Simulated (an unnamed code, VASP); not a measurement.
# WO3: VASP beside the unnamed code

Aim: how closely do two programs agree when they are given the same cell, functional and k mesh?

Program: the unnamed code. Level of theory: plane waves, with VASP 6.6.1 beside it; single point at LDA. Results are calculated unless marked as measured.

## (1) Set-up

Symmetry: P2_1/m, No. 11, monoclinic system. The conventional cell has a = 3.872 Å, b = 7.480 Å, c = 3.874 Å, α = 90.00°, β = 90.35°, γ = 90.00°. Nearest to W lie 6 O at 1.78 to 2.10 Å. O has 2 W at 1.78 to 2.10 Å nearest. O has 2 W at 1.90 Å nearest. Nearest to O lie 2 W at 1.78 to 2.10 Å. Farther neighbours and most contacts between anions are not listed.

## (2) VASP: single point, LDA

A single point gives forces, pressure and levels at one fixed geometry, so differences don't come from the geometry; what else differs is listed under the comparison.

Lines of VASP's logs that name or quote its potential files are left out.

Contents of INCAR:

```
SYSTEM = WO3
PREC = Accurate
ENCUT = 520
EDIFF = 1E-07
NELM = 100
ISMEAR = 0
SIGMA = 0.01
LREAL = .FALSE.
ALGO = Normal
GGA = CA
NBANDS = 32
LASPH = .TRUE.
LORBIT = 11
LWAVE = .FALSE.
LCHARG = .FALSE.
KPAR = 4
```

Contents of POSCAR:

```
WO3
1.0
    3.8720861615      0.0000000000      0.0000000000
    0.0000000000      7.4800857800      0.0000000000
   -0.0233556000      0.0000000000      3.8741869741
W O
2 6
Direct
    0.9428650600      0.2500000000      0.0583803200
    0.0571349400      0.7500000000      0.9416196800
    0.0180406300      0.7500000000      0.4831005600
    0.9819593700      0.2500000000      0.5168994400
    0.0000000000      0.0000000000      0.0000000000
    0.0000000000      0.5000000000      0.0000000000
    0.5161779900      0.7500000000      0.9807500900
    0.4838220100      0.2500000000      0.0192499100
```

Contents of KPOINTS:

```
Automatic mesh
0
Gamma
6 3 6
0 0 0
```

Potentials, in the order of the species: W and O (PBE family, release 64).

The run is started by

```bash
> mpirun -np 4 vasp_std
```

Numbers of over 12 decimals in the logs are rounded to 6 here.

Log:

```text
[banner, memory and clock lines left out]
running    4 mpi-ranks, on    1 nodes
 distrk:  each k-point on    1 cores,    4 groups
 distr:  one band on    1 cores,    1 groups

 POSCAR found type information on POSCAR W O
 POSCAR found :  2 types and       8 ions
|                                                                             |
|               ----> ADVICE to this user running VASP <----                  |
|                                                                             |
|     You enforced a specific xc type in the INCAR file but a different       |
|     [... a line on the potential file left out ...]
|     I HOPE YOU KNOW WHAT YOU ARE DOING!                                     |
|                                                                             |

 LDA part: xc-table for (Slater(with rela. corr.)+CA(PZ))
 , standard interpolation
 POSCAR, INCAR and KPOINTS ok, starting setup
 FFT: planning ... GRIDC
 FFT: planning ... GRID_SOFT
 FFT: planning ... GRID
 WAVECAR not read
 entering main loop
       N       E                     dE             d eps       ncg     rms          rms(c)
DAV:   1     0.293118815653E+03    0.29312E+03   -0.24562E+04  2560   0.139E+03
DAV:   2    -0.740400353157E+02   -0.36716E+03   -0.35204E+03  3568   0.349E+02
DAV:   3    -0.967442828281E+02   -0.22704E+02   -0.22496E+02  3176   0.873E+01
DAV:   4    -0.970720027961E+02   -0.32772E+00   -0.32693E+00  3056   0.120E+01
DAV:   5    -0.970790763479E+02   -0.70736E-02   -0.70706E-02  3120   0.160E+00    0.799E+01
DAV:   6    -0.809631676078E+02    0.16116E+02   -0.78035E+01  3112   0.483E+01    0.249E+01
DAV:   7    -0.801912643887E+02    0.77190E+00   -0.10888E+01  2936   0.214E+01    0.219E+01
DAV:   8    -0.797260409909E+02    0.46522E+00   -0.15408E+00  3504   0.907E+00    0.484E+00
DAV:   9    -0.796714246834E+02    0.54616E-01   -0.13645E-01  3304   0.294E+00    0.362E-01
DAV:  10    -0.796698204011E+02    0.16043E-02   -0.16490E-02  3288   0.741E-01    0.193E-01
DAV:  11    -0.796695923339E+02    0.22807E-03   -0.18594E-03  2992   0.277E-01    0.303E-02
DAV:  12    -0.796695898760E+02    0.24579E-05   -0.86147E-05  3256   0.731E-02    0.208E-02
DAV:  13    -0.796695905074E+02   -0.63139E-06   -0.14333E-05  3072   0.222E-02    0.166E-02
DAV:  14    -0.796695904886E+02    0.18848E-07   -0.60891E-06  3680   0.171E-02    0.193E-03
DAV:  15    -0.796695905982E+02   -0.10963E-06   -0.44036E-07  2944   0.463E-03    0.282E-03
DAV:  16    -0.796695905782E+02    0.19997E-07   -0.52013E-08  2160   0.191E-03
   1 F= -.79669591E+02 E0= -.79669591E+02  d E =-.976669E-27
```

Parts of OUTCAR (step 2):

```text
ion  position               nearest neighbor table
   1  0.943  0.250  0.058-   4 1.78   8 1.78   6 1.90   5 1.90   8 2.10   4 2.10
   2  0.057  0.750  0.942-   3 1.78   7 1.78   6 1.90   5 1.90   7 2.10   3 2.10
   3  0.018  0.750  0.483-   2 1.78   2 2.10
   4  0.982  0.250  0.517-   1 1.78   1 2.10
   5  0.000  0.000  0.000-   1 1.90   2 1.90
   6  0.000  0.500  0.000-   1 1.90   2 1.90
   7  0.516  0.750  0.981-   2 1.78   2 2.10
   8  0.484  0.250  0.019-   1 1.78   1 2.10

  LATTYP: Found a simple monoclinic cell.
 ALAT       =     3.8720861615
 B/A-ratio  =     1.9317973485
 C/A-ratio  =     1.0005607344
 COS(beta)  =    -0.0060284069

 Subroutine GETGRP returns: Found  4 space group operations
 (whereof  2 operations were pure point group operations)

The static configuration has the point symmetry S_2 .
 The point group associated with its full space group is C_2h.

 Found     40 irreducible k-points:

   k-points           NKPTS =     40   k-points in BZ     NKDIM =     40   number of bands    NBANDS=     32

   dimension x,y,z NGX =    30 NGY =   56 NGZ =   30
   dimension x,y,z NGXF=    60 NGYF=  112 NGZF=   60

   ENCUT  =  520.0 eV  38.22 Ry    6.18 a.u.   7.20 13.91  7.20*2*pi/ulx,y,z

   NELECT =      48.0000    total number of electrons

 k-points in reciprocal lattice and weights: Automatic mesh
   0.00000000  0.00000000  0.00000000       0.009
   0.16666667  0.00000000 -0.00000000       0.019
   0.33333333  0.00000000  0.00000000       0.019
   0.50000000  0.00000000  0.00000000       0.009
   0.00000000  0.33333333  0.00000000       0.019
   0.16666667  0.33333333 -0.00000000       0.037
   0.33333333  0.33333333  0.00000000       0.037
   0.50000000  0.33333333  0.00000000       0.019
   0.00000000  0.00000000  0.16666667       0.019
[...]
0.33333333  0.33333333  0.50000000       0.037
   0.50000000  0.33333333  0.50000000       0.019

 average (electrostatic) potential at core
       1 -45.8515       2 -45.8515       3 -73.8931       4 -73.8931       5 -73.7306
       6 -73.7306       7 -73.8894       8 -73.8894

 E-fermi :   0.1685

 k-point     1 :       0.0000    0.0000    0.0000
  band No.  band energies     occupation
    ...
     20      -1.4452      2.00000
     21      -1.2653      2.00000
     22      -1.2477      2.00000
     23      -0.9727      2.00000
     24      -0.9250      2.00000
     25       1.2928      0.00000
     26       1.4405      0.00000
     27       2.2672      0.00000
     28       2.3944      0.00000
     29       4.6674      0.00000
    ...

 k-point     2 :       0.1667    0.0000   -0.0000
  band No.  band energies     occupation
    ...
     20      -1.4247      2.00000
     21      -1.2619      2.00000
     22      -1.1481      2.00000
     23      -1.0068      2.00000
     24      -0.9544      2.00000
     25       1.3743      0.00000
     26       2.1649      0.00000
     27       2.5946      0.00000
     28       2.7083      0.00000
     29       4.7259      0.00000
    ...

 k-point     3 :       0.3333    0.0000    0.0000
  band No.  band energies     occupation
    ...
     20      -1.6629      2.00000
     21      -1.2614      2.00000
     22      -1.2505      2.00000
     23      -0.9566      2.00000
     24      -0.2310      2.00000
     25       1.3864      0.00000
     26       3.4610      0.00000
     27       3.6671      0.00000
     28       3.7655      0.00000
     29       4.7860      0.00000
    ...

  Total       -2.3151925     -2.0645945     -2.3255775      0.0000000      0.0000000      0.1029680
  in kB      -33.0571585    -29.4790288    -33.2054394      0.0000000      0.0000000      1.4702139
  external PRESSURE =     -31.9138756 kB  Pullay stress =       0.0000000 kB

  energy-cutoff  :      520.00
  volume of cell :      112.21
      direct lattice vectors                 reciprocal lattice vectors
     3.872086161  0.000000000  0.000000000     0.258258716  0.000000000  0.001556917
     0.000000000  7.480085780  0.000000000     0.000000000  0.133688306  0.000000000
    -0.023355600  0.000000000  3.874186974     0.000000000  0.000000000  0.258118673

 POSITION                                       TOTAL-FORCE (eV/Angst)
 -----------------------------------------------------------------------------------
      3.64949      1.87002      0.22618         0.162823      0.000000     -0.173053
      0.19924      5.61006      3.64801        -0.162823      0.000000      0.173053
      0.05857      5.61006      1.87162         0.032176      0.000000     -0.160339
      3.79016      1.87002      2.00257        -0.032176      0.000000      0.160339
      0.00000      0.00000      0.00000         0.000000      0.000000      0.000000
      0.00000      3.74004      0.00000        -0.000000      0.000000      0.000000
      1.97578      5.61006      3.79961         0.158446     -0.000000     -0.027371
      1.87295      1.87002      0.07458        -0.158446      0.000000      0.027371
 -----------------------------------------------------------------------------------
    total drift:                                0.000000      0.000000     -0.000000

  FREE ENERGIE OF THE ION-ELECTRON SYSTEM (eV)
  ---------------------------------------------------
  free  energy   TOTEN  =       -79.6695905782 eV

  energy  without entropy=      -79.6695905782  energy(sigma->0) =      -79.66959058

 total charge
# of ion       s       p       d       tot
------------------------------------------
    1        0.713   1.088   4.301   6.102
    2        0.713   1.088   4.301   6.102
    3        1.560   3.461   0.000   5.021
    4        1.560   3.461   0.000   5.021
    5        1.554   3.494   0.000   5.049
    6        1.554   3.494   0.000   5.049
    7        1.560   3.461   0.000   5.021
    8        1.560   3.461   0.000   5.021
--------------------------------------------------
tot         10.775  23.008   8.603  42.385

[... 3 further parts left out ...]
```

This run has no spin polarisation, so a moment on W, if there is one, isn't seen. The data set W keeps the semicore shell frozen, which is cheaper and a little less accurate.

## (3) the unnamed code: single point, LDA

The unnamed code runs on its default PAW (the set named soft_2) files.

The same cell, functional (in two slightly different forms), mesh and smearing now go to the unnamed code, which takes its cutoff from its data sets.

Contents of input.yaml:

```yaml
crystal:
  lattice:
    - [3.8720861615, 0.0, 0.0]
    - [0.0, 7.48008578, 0.0]
    - [-0.0233556, 0.0, 3.8741869741]
  atoms:
    - { symbol: W, position: [0.94286506, 0.25, 0.05838032] }
    - { symbol: W, position: [0.05713494, 0.75, 0.94161968] }
    - { symbol: O, position: [0.01804063, 0.75, 0.48310056] }
    - { symbol: O, position: [0.98195937, 0.25, 0.51689944] }
    - { symbol: O, position: [0.0, 0.0, 0.0] }
    - { symbol: O, position: [0.0, 0.5, 0.0] }
    - { symbol: O, position: [0.51617799, 0.75, 0.98075009] }
    - { symbol: O, position: [0.48382201, 0.25, 0.01924991] }
hamiltonian:
  xc: lda
  pseudopotentials: { kind: paw }
kpoints:
  mp_grid: { grid: [6, 3, 6] }
scf:
  occupations: { method: gaussian, width: 0.01 }
  n_extra_bands: 6
output:
  forces: true
  stress: true
  eigenvalues: true
  write_density: true
  write_potential: true
  elf: true
  volumetric_format: npy
```

The run is started by

```bash
> dft run input.yaml --threads 4 --pin off --max-ram 9216MiB --backend cpu --events-out ev --progress --plain --runs-dir out
```

Log:

```text
scf.n_extra_bands = 6 over 32 filled bands (N_el = 64.0): the run solves 38 bands
Engine: dft, x86_64-unknown-linux-gnu
Pseudopotentials: kind: paw
Pseudopotential: W, paw, valence charge 14, recommended cutoff 420 eV (normal), W.paw
Pseudopotential: O, paw, valence charge 6, recommended cutoff 420 eV (normal), O.paw
Functional definition: SPW92
  exchange = slater_x
  correlation = pw_c
Crystal: 8 atoms, lattice volume = 112.210 Å³
Basis set: ecut = 420 eV, 2201 PW (Γ)
Bands: 38, of which v1, the nominal top of the filled ones, is band 32 counted from 1 (31 counted from 0)
Symmetry: 4 space group operations
Space group: P21/m (ITA 11), of the structure as read, at distance tolerance 4.8e-5 Å
k-points: 40 of 108
Non-local potential: W, projectors of the file, l = 0: 3, l = 1: 2, l = 2: 2, l = 3: 1
Non-local potential: O, projectors of the file, l = 0: 2, l = 1: 2, l = 2: 1
PAW form: soft (Blöchl's): semilocal exchange-correlation on the pseudo side does not see the compensation charge
PAW frozen core: W, regenerated for the run's functional, and the local potential with it (the file was generated under x = pbe(κ = 0.804, μ = 0.219515), c = pbe(β = 0.066725))
PAW frozen core: O, regenerated for the run's functional, and the local potential with it (the file was generated under x = pbe(κ = 0.804, μ = 0.219515), c = pbe(β = 0.066725))
PAW one-centre angular grid: W, 590 points (default); XC on 64 Gauss nodes
PAW one-centre angular grid: O, 110 points (default); XC on 64 Gauss nodes
Initial density: superposition of atomic densities (neutral atoms: chi_scale 0, normalization atom), corrected by the library's trained network
Initial wavefunctions: pseudopotential atomic-orbital guess
Functional: x = slater, c = lda
SCF iter   1: F=—  HF=-23593.521521 eV  |F-HF|=—  |Δ(HF+E_count)|=         —  Δρ=2.06e-2  dr2=4.79e-1  ethr=1.77e-3  ⟨swp⟩=6.3  Hψ=6132  notcnv=0
preconditioner: auto → Resta (q_TF=auto, 2.485 Å⁻¹)  ε∞=6.5  [insulator: Δε(μ)=0.981 eV  Ē_g=10.331 eV  σ=0.010 eV  W_gap=1.00  n_scr=36 (ndim 8)  ℏωp=24.3 eV  f_vac=0.200  D(μ)=0.00/eV (n_scr^D=0)  ε∞_Penn≈6.5]
SCF iter   2: F=—  HF=-23593.434456 eV  |F-HF|=—  |Δ(HF+E_count)|=   8.71e-2  Δρ=8.12e-3  dr2=5.49e-2  ethr=7.48e-4  ⟨swp⟩=2.0  Hψ=2754  notcnv=0  defer=64
SCF iter   3: F=—  HF=-23593.423112 eV  |F-HF|=—  |Δ(HF+E_count)|=   1.13e-2  Δρ=2.28e-3  dr2=3.28e-3  ethr=8.58e-5  ⟨swp⟩=2.0  Hψ=2359  notcnv=0  defer=64
SCF iter   4: F=—  HF=-23593.422576 eV  |F-HF|=—  |Δ(HF+E_count)|=   5.37e-4  Δρ=1.02e-3  dr2=1.05e-3  ethr=5.13e-6  ⟨swp⟩=2.7  Hψ=2840  notcnv=0  defer=64
SCF iter   5: F=—  HF=-23593.422390 eV  |F-HF|=—  |Δ(HF+E_count)|=   1.86e-4  Δρ=2.35e-4  dr2=8.77e-5  ethr=1.63e-6  ⟨swp⟩=2.0  Hψ=2470  notcnv=0  defer=64
SCF iter   6: F=—  HF=-23593.422419 eV  |F-HF|=—  |Δ(HF+E_count)|=   2.96e-5  Δρ=1.13e-4  dr2=2.43e-5  ethr=1.37e-7  ⟨swp⟩=2.2  Hψ=2303  notcnv=0  defer=64
SCF iter   7: F=—  HF=-23593.422422 eV  |F-HF|=—  |Δ(HF+E_count)|=   2.81e-6  Δρ=4.24e-5  dr2=3.07e-6  ethr=3.80e-8  ⟨swp⟩=2.1  Hψ=1702  notcnv=0  defer=64
SCF iter   8: F=-23593.422423 eV  HF=-23593.422423 eV  |F-HF|=3.10e-8  |Δ(HF+E_count)|=   1.41e-6  Δρ=8.33e-6  dr2=8.52e-8  ethr=1.56e-10  ⟨swp⟩=13.2  Hψ=12204  notcnv=0
SCF 1 converged in 8 iterations: F = -23593.422423 eV  dr2 = 8.52e-8
  greatest PAW one-centre occupation: 1.000 electrons in one spin orbital (limit 2), on the W atom at site 1 (counted from 0), in its partial waves of l = 0
SCF converged after 8 iterations
Free energy (F): -23593.422423 eV
Harris-Foulkes:  -23593.422423 eV  (|F-HF|=3.10e-8)
Internal energy: -23593.422423 eV  (E = F + TS)
E sigma→0 (E₀):  -23593.422423 eV
Fermi energy:    6.103698 eV
--- Per-component energies (eV) ---
  E_band       = -731.192306
  E_kinetic    = 1931.218595
  E_local      = -5489.014008  (includes V_loc(G=0)·N_el)
  E_nonlocal   = 306.526484
  E_hartree    = 2011.680660
  E_xc         = -956.126458
  E_vxc        = -1025.380337  (∫ρ·V_xc dr)
  E_paw        = -17499.790163  (= ΣΔE_a)
  E_vpaw       = -477.913694  (= ΣTr[D̂ρ^β])
  E_aug_tail   = 0.015061  (compensation charges beyond the density's cutoff)
  E_ewald      = -3899.080428
  E_core_change = 1.147835  (= ΣΔE_core)
  E_smearing   = -0.000000  (= −TS)
  E_closure    = -0.000000  (closes the sum)
  Σ components = -23593.422423   (vs F -23593.422423, Δ=0.00e0)
--- Forces (eV/Å), atoms counted from 1 ---
  atom   1  W     -0.06603457    -0.00000000     0.05667711
  atom   2  W      0.06603457     0.00000000    -0.05667711
  atom   3  O      0.06967584    -0.00000000     0.19064642
  atom   4  O     -0.06967584     0.00000000    -0.19064642
  atom   5  O      0.00000000     0.00000000     0.00000000
  atom   6  O      0.00000000    -0.00000000     0.00000000
  atom   7  O     -0.18866490    -0.00000000    -0.06712315
  atom   8  O      0.18866490     0.00000000     0.06712315
  max |Σ_I F_I| component: 5.55e-17 eV/Å
--- Stress (GPa, compression-positive) ---
       -6.064413       0.000000      -0.059013
        0.000000      -6.076454       0.000000
       -0.059012       0.000000      -6.078041
  P = ⅓ Tr σ = -6.0730 GPa (-60.730 kbar)
--- Band table (eV; the first three rows and the last of 40) ---
  k-point 0: bands = [... 28 lower, 4.0955, 4.1095, 4.3820, 4.4228, 6.7457, 6.8804, 7.6898, 7.8199, ... 2 higher]
  k-point 1: bands = [... 28 lower, 4.1067, 4.2109, 4.3514, 4.3977, 6.8051, 7.6081, 8.0249, 8.1397, ... 2 higher]
  k-point 2: bands = [... 28 lower, 4.0994, 4.1156, 4.3953, 5.1313, 6.8164, 8.8920, 9.0951, 9.1936, ... 2 higher]
  k-point 39: bands = [... 28 lower, 5.2235, 5.2389, 5.2746, 5.2809, 9.6730, 9.8352, 10.4819, 10.5421, ... 2 higher]
```

It took 3.3 s on 4 threads of Intel Xeon at 2.60GHz (Ice Lake), shared host; peak memory 0.53 GiB.

In the SCF lines HF is the Harris–Foulkes energy and dr2 the Hartree energy of the density residual, in eV; the loop may stop once dr2 is under the threshold and the program's other checks hold. Hψ counts applications of the Hamiltonian.

The run ends at a pressure of -6.07 GPa, with forces up to 0.20 eV/Å.

## (4) Side by side

Known differences besides the potentials themselves: the two LDA forms differ slightly; the data sets hold 64 valence electrons in the unnamed code (default PAW (the set named soft_2) files) and 48 in VASP; the cutoff is 420 eV in the unnamed code and 520 eV in VASP; the unnamed code makes its cores anew for this functional, VASP keeps those of its PBE data sets; VASP's log shows a relativistic correction to its local exchange, the unnamed code's none. Total energies have different zeros and are not compared.

Both answers:

```tsv
quantity	unnamed code	VASP	difference
pressure (GPa)	-6.07	-3.19	-2.88
pressure without the unnamed code's Pulay correction (GPa)	-6.94	-3.19	-3.75
gap on the k mesh (eV)	1.284	1.197	+0.087
```

Forces (eV/Å; atoms numbered as in POSCAR):

```tsv
atom	unnamed code x, y, z	VASP x, y, z
W1	-0.066, 0.000, 0.057	0.163, 0.000, -0.173
W2	0.066, 0.000, -0.057	-0.163, 0.000, 0.173
O3	0.070, 0.000, 0.191	0.032, 0.000, -0.160
O4	-0.070, 0.000, -0.191	-0.032, 0.000, 0.160
O5	0.000, 0.000, 0.000	0.000, 0.000, 0.000
O6	0.000, 0.000, 0.000	0.000, 0.000, 0.000
O7	-0.189, 0.000, -0.067	0.158, 0.000, -0.027
O8	0.189, 0.000, 0.067	-0.158, 0.000, 0.027
```

The forces differ by 171 meV/Å r.m.s., which is 179.6 % of the r.m.s. force of 0.10 eV/Å (both taken over all components). A gap on the mesh is an upper bound, since the band edges may lie between its points; neither run holds spin-orbit coupling, which can move the band edges of a compound of W. The unnamed code's pressure holds a Pulay correction of 0.87 GPa; VASP's holds none.

## (5) Further runs

Further runs change the set-up of one program: the unnamed code's method, potentials or start, or VASP's data sets, cutoff or form of LDA. The table gives the unnamed code less VASP for each quantity, since a change that brings one quantity closer may part another.

```tsv
run	r.m.s. force difference (meV/Å)	pressure (GPa)	gap on the k mesh (eV)	pressure without the unnamed code's Pulay correction (GPa)
as above	171	-2.9	0.087	-3.7
cores kept as stored	164	-2.8	0.088	-3.6
The unnamed code's larger PAW set (cutoff 900 eV)	156	-2.6	0.093	-2.7
norm-conserving potentials (cutoff 1143 eV)	211	-4.2	0.10	-4.2
```

Wall times of the further runs, in the table's order: the unnamed code 2 s, the unnamed code 14 s and the unnamed code 12 s, on 4 threads of Intel Xeon at 2.60GHz (Ice Lake), shared host.

## (6) What came out

```
r.m.s. force difference (single point, LDA)         : 171 meV/Å
difference in pressure (single point, LDA)          : -2.9 GPa
difference in gap on the k mesh (single point, LDA) : 0.087 eV
```

**Reading.** The r.m.s. force difference is 171 meV/Å (single point, LDA), beyond the 12 meV/Å picked in this series as the mark of a large difference. By the marks of this series, far apart in the single point, LDA pair: the r.m.s. force difference, 171 meV/Å, the difference in pressure, -2.9 GPa and the difference in gap on the k mesh, 0.087 eV. Single point, LDA, the unnamed code's larger PAW set (cutoff 900 eV): the difference in pressure without the unnamed code's Pulay correction goes from -3.7 to -2.7 GPa. Single point, LDA, norm-conserving potentials (cutoff 1143 eV): the difference in pressure goes from -2.9 to -4.2 GPa. 1 further run of this series is not shown here. How closely two codes agree says nothing of how well the functional describes the real material.

[Lines on the potential files, build, host, timing and source positions are cut from VASP's logs without a mark.]

[Logs are printed without paths, hosts, clocks, repeated set-up lines and the standing remarks that a program may print on its own settings, such as how far it seeks lower states.]

[Hosts, paths, dates, database ids (printed as entryN), source tags and the programs' standing remarks are cut or masked in the printed files.]
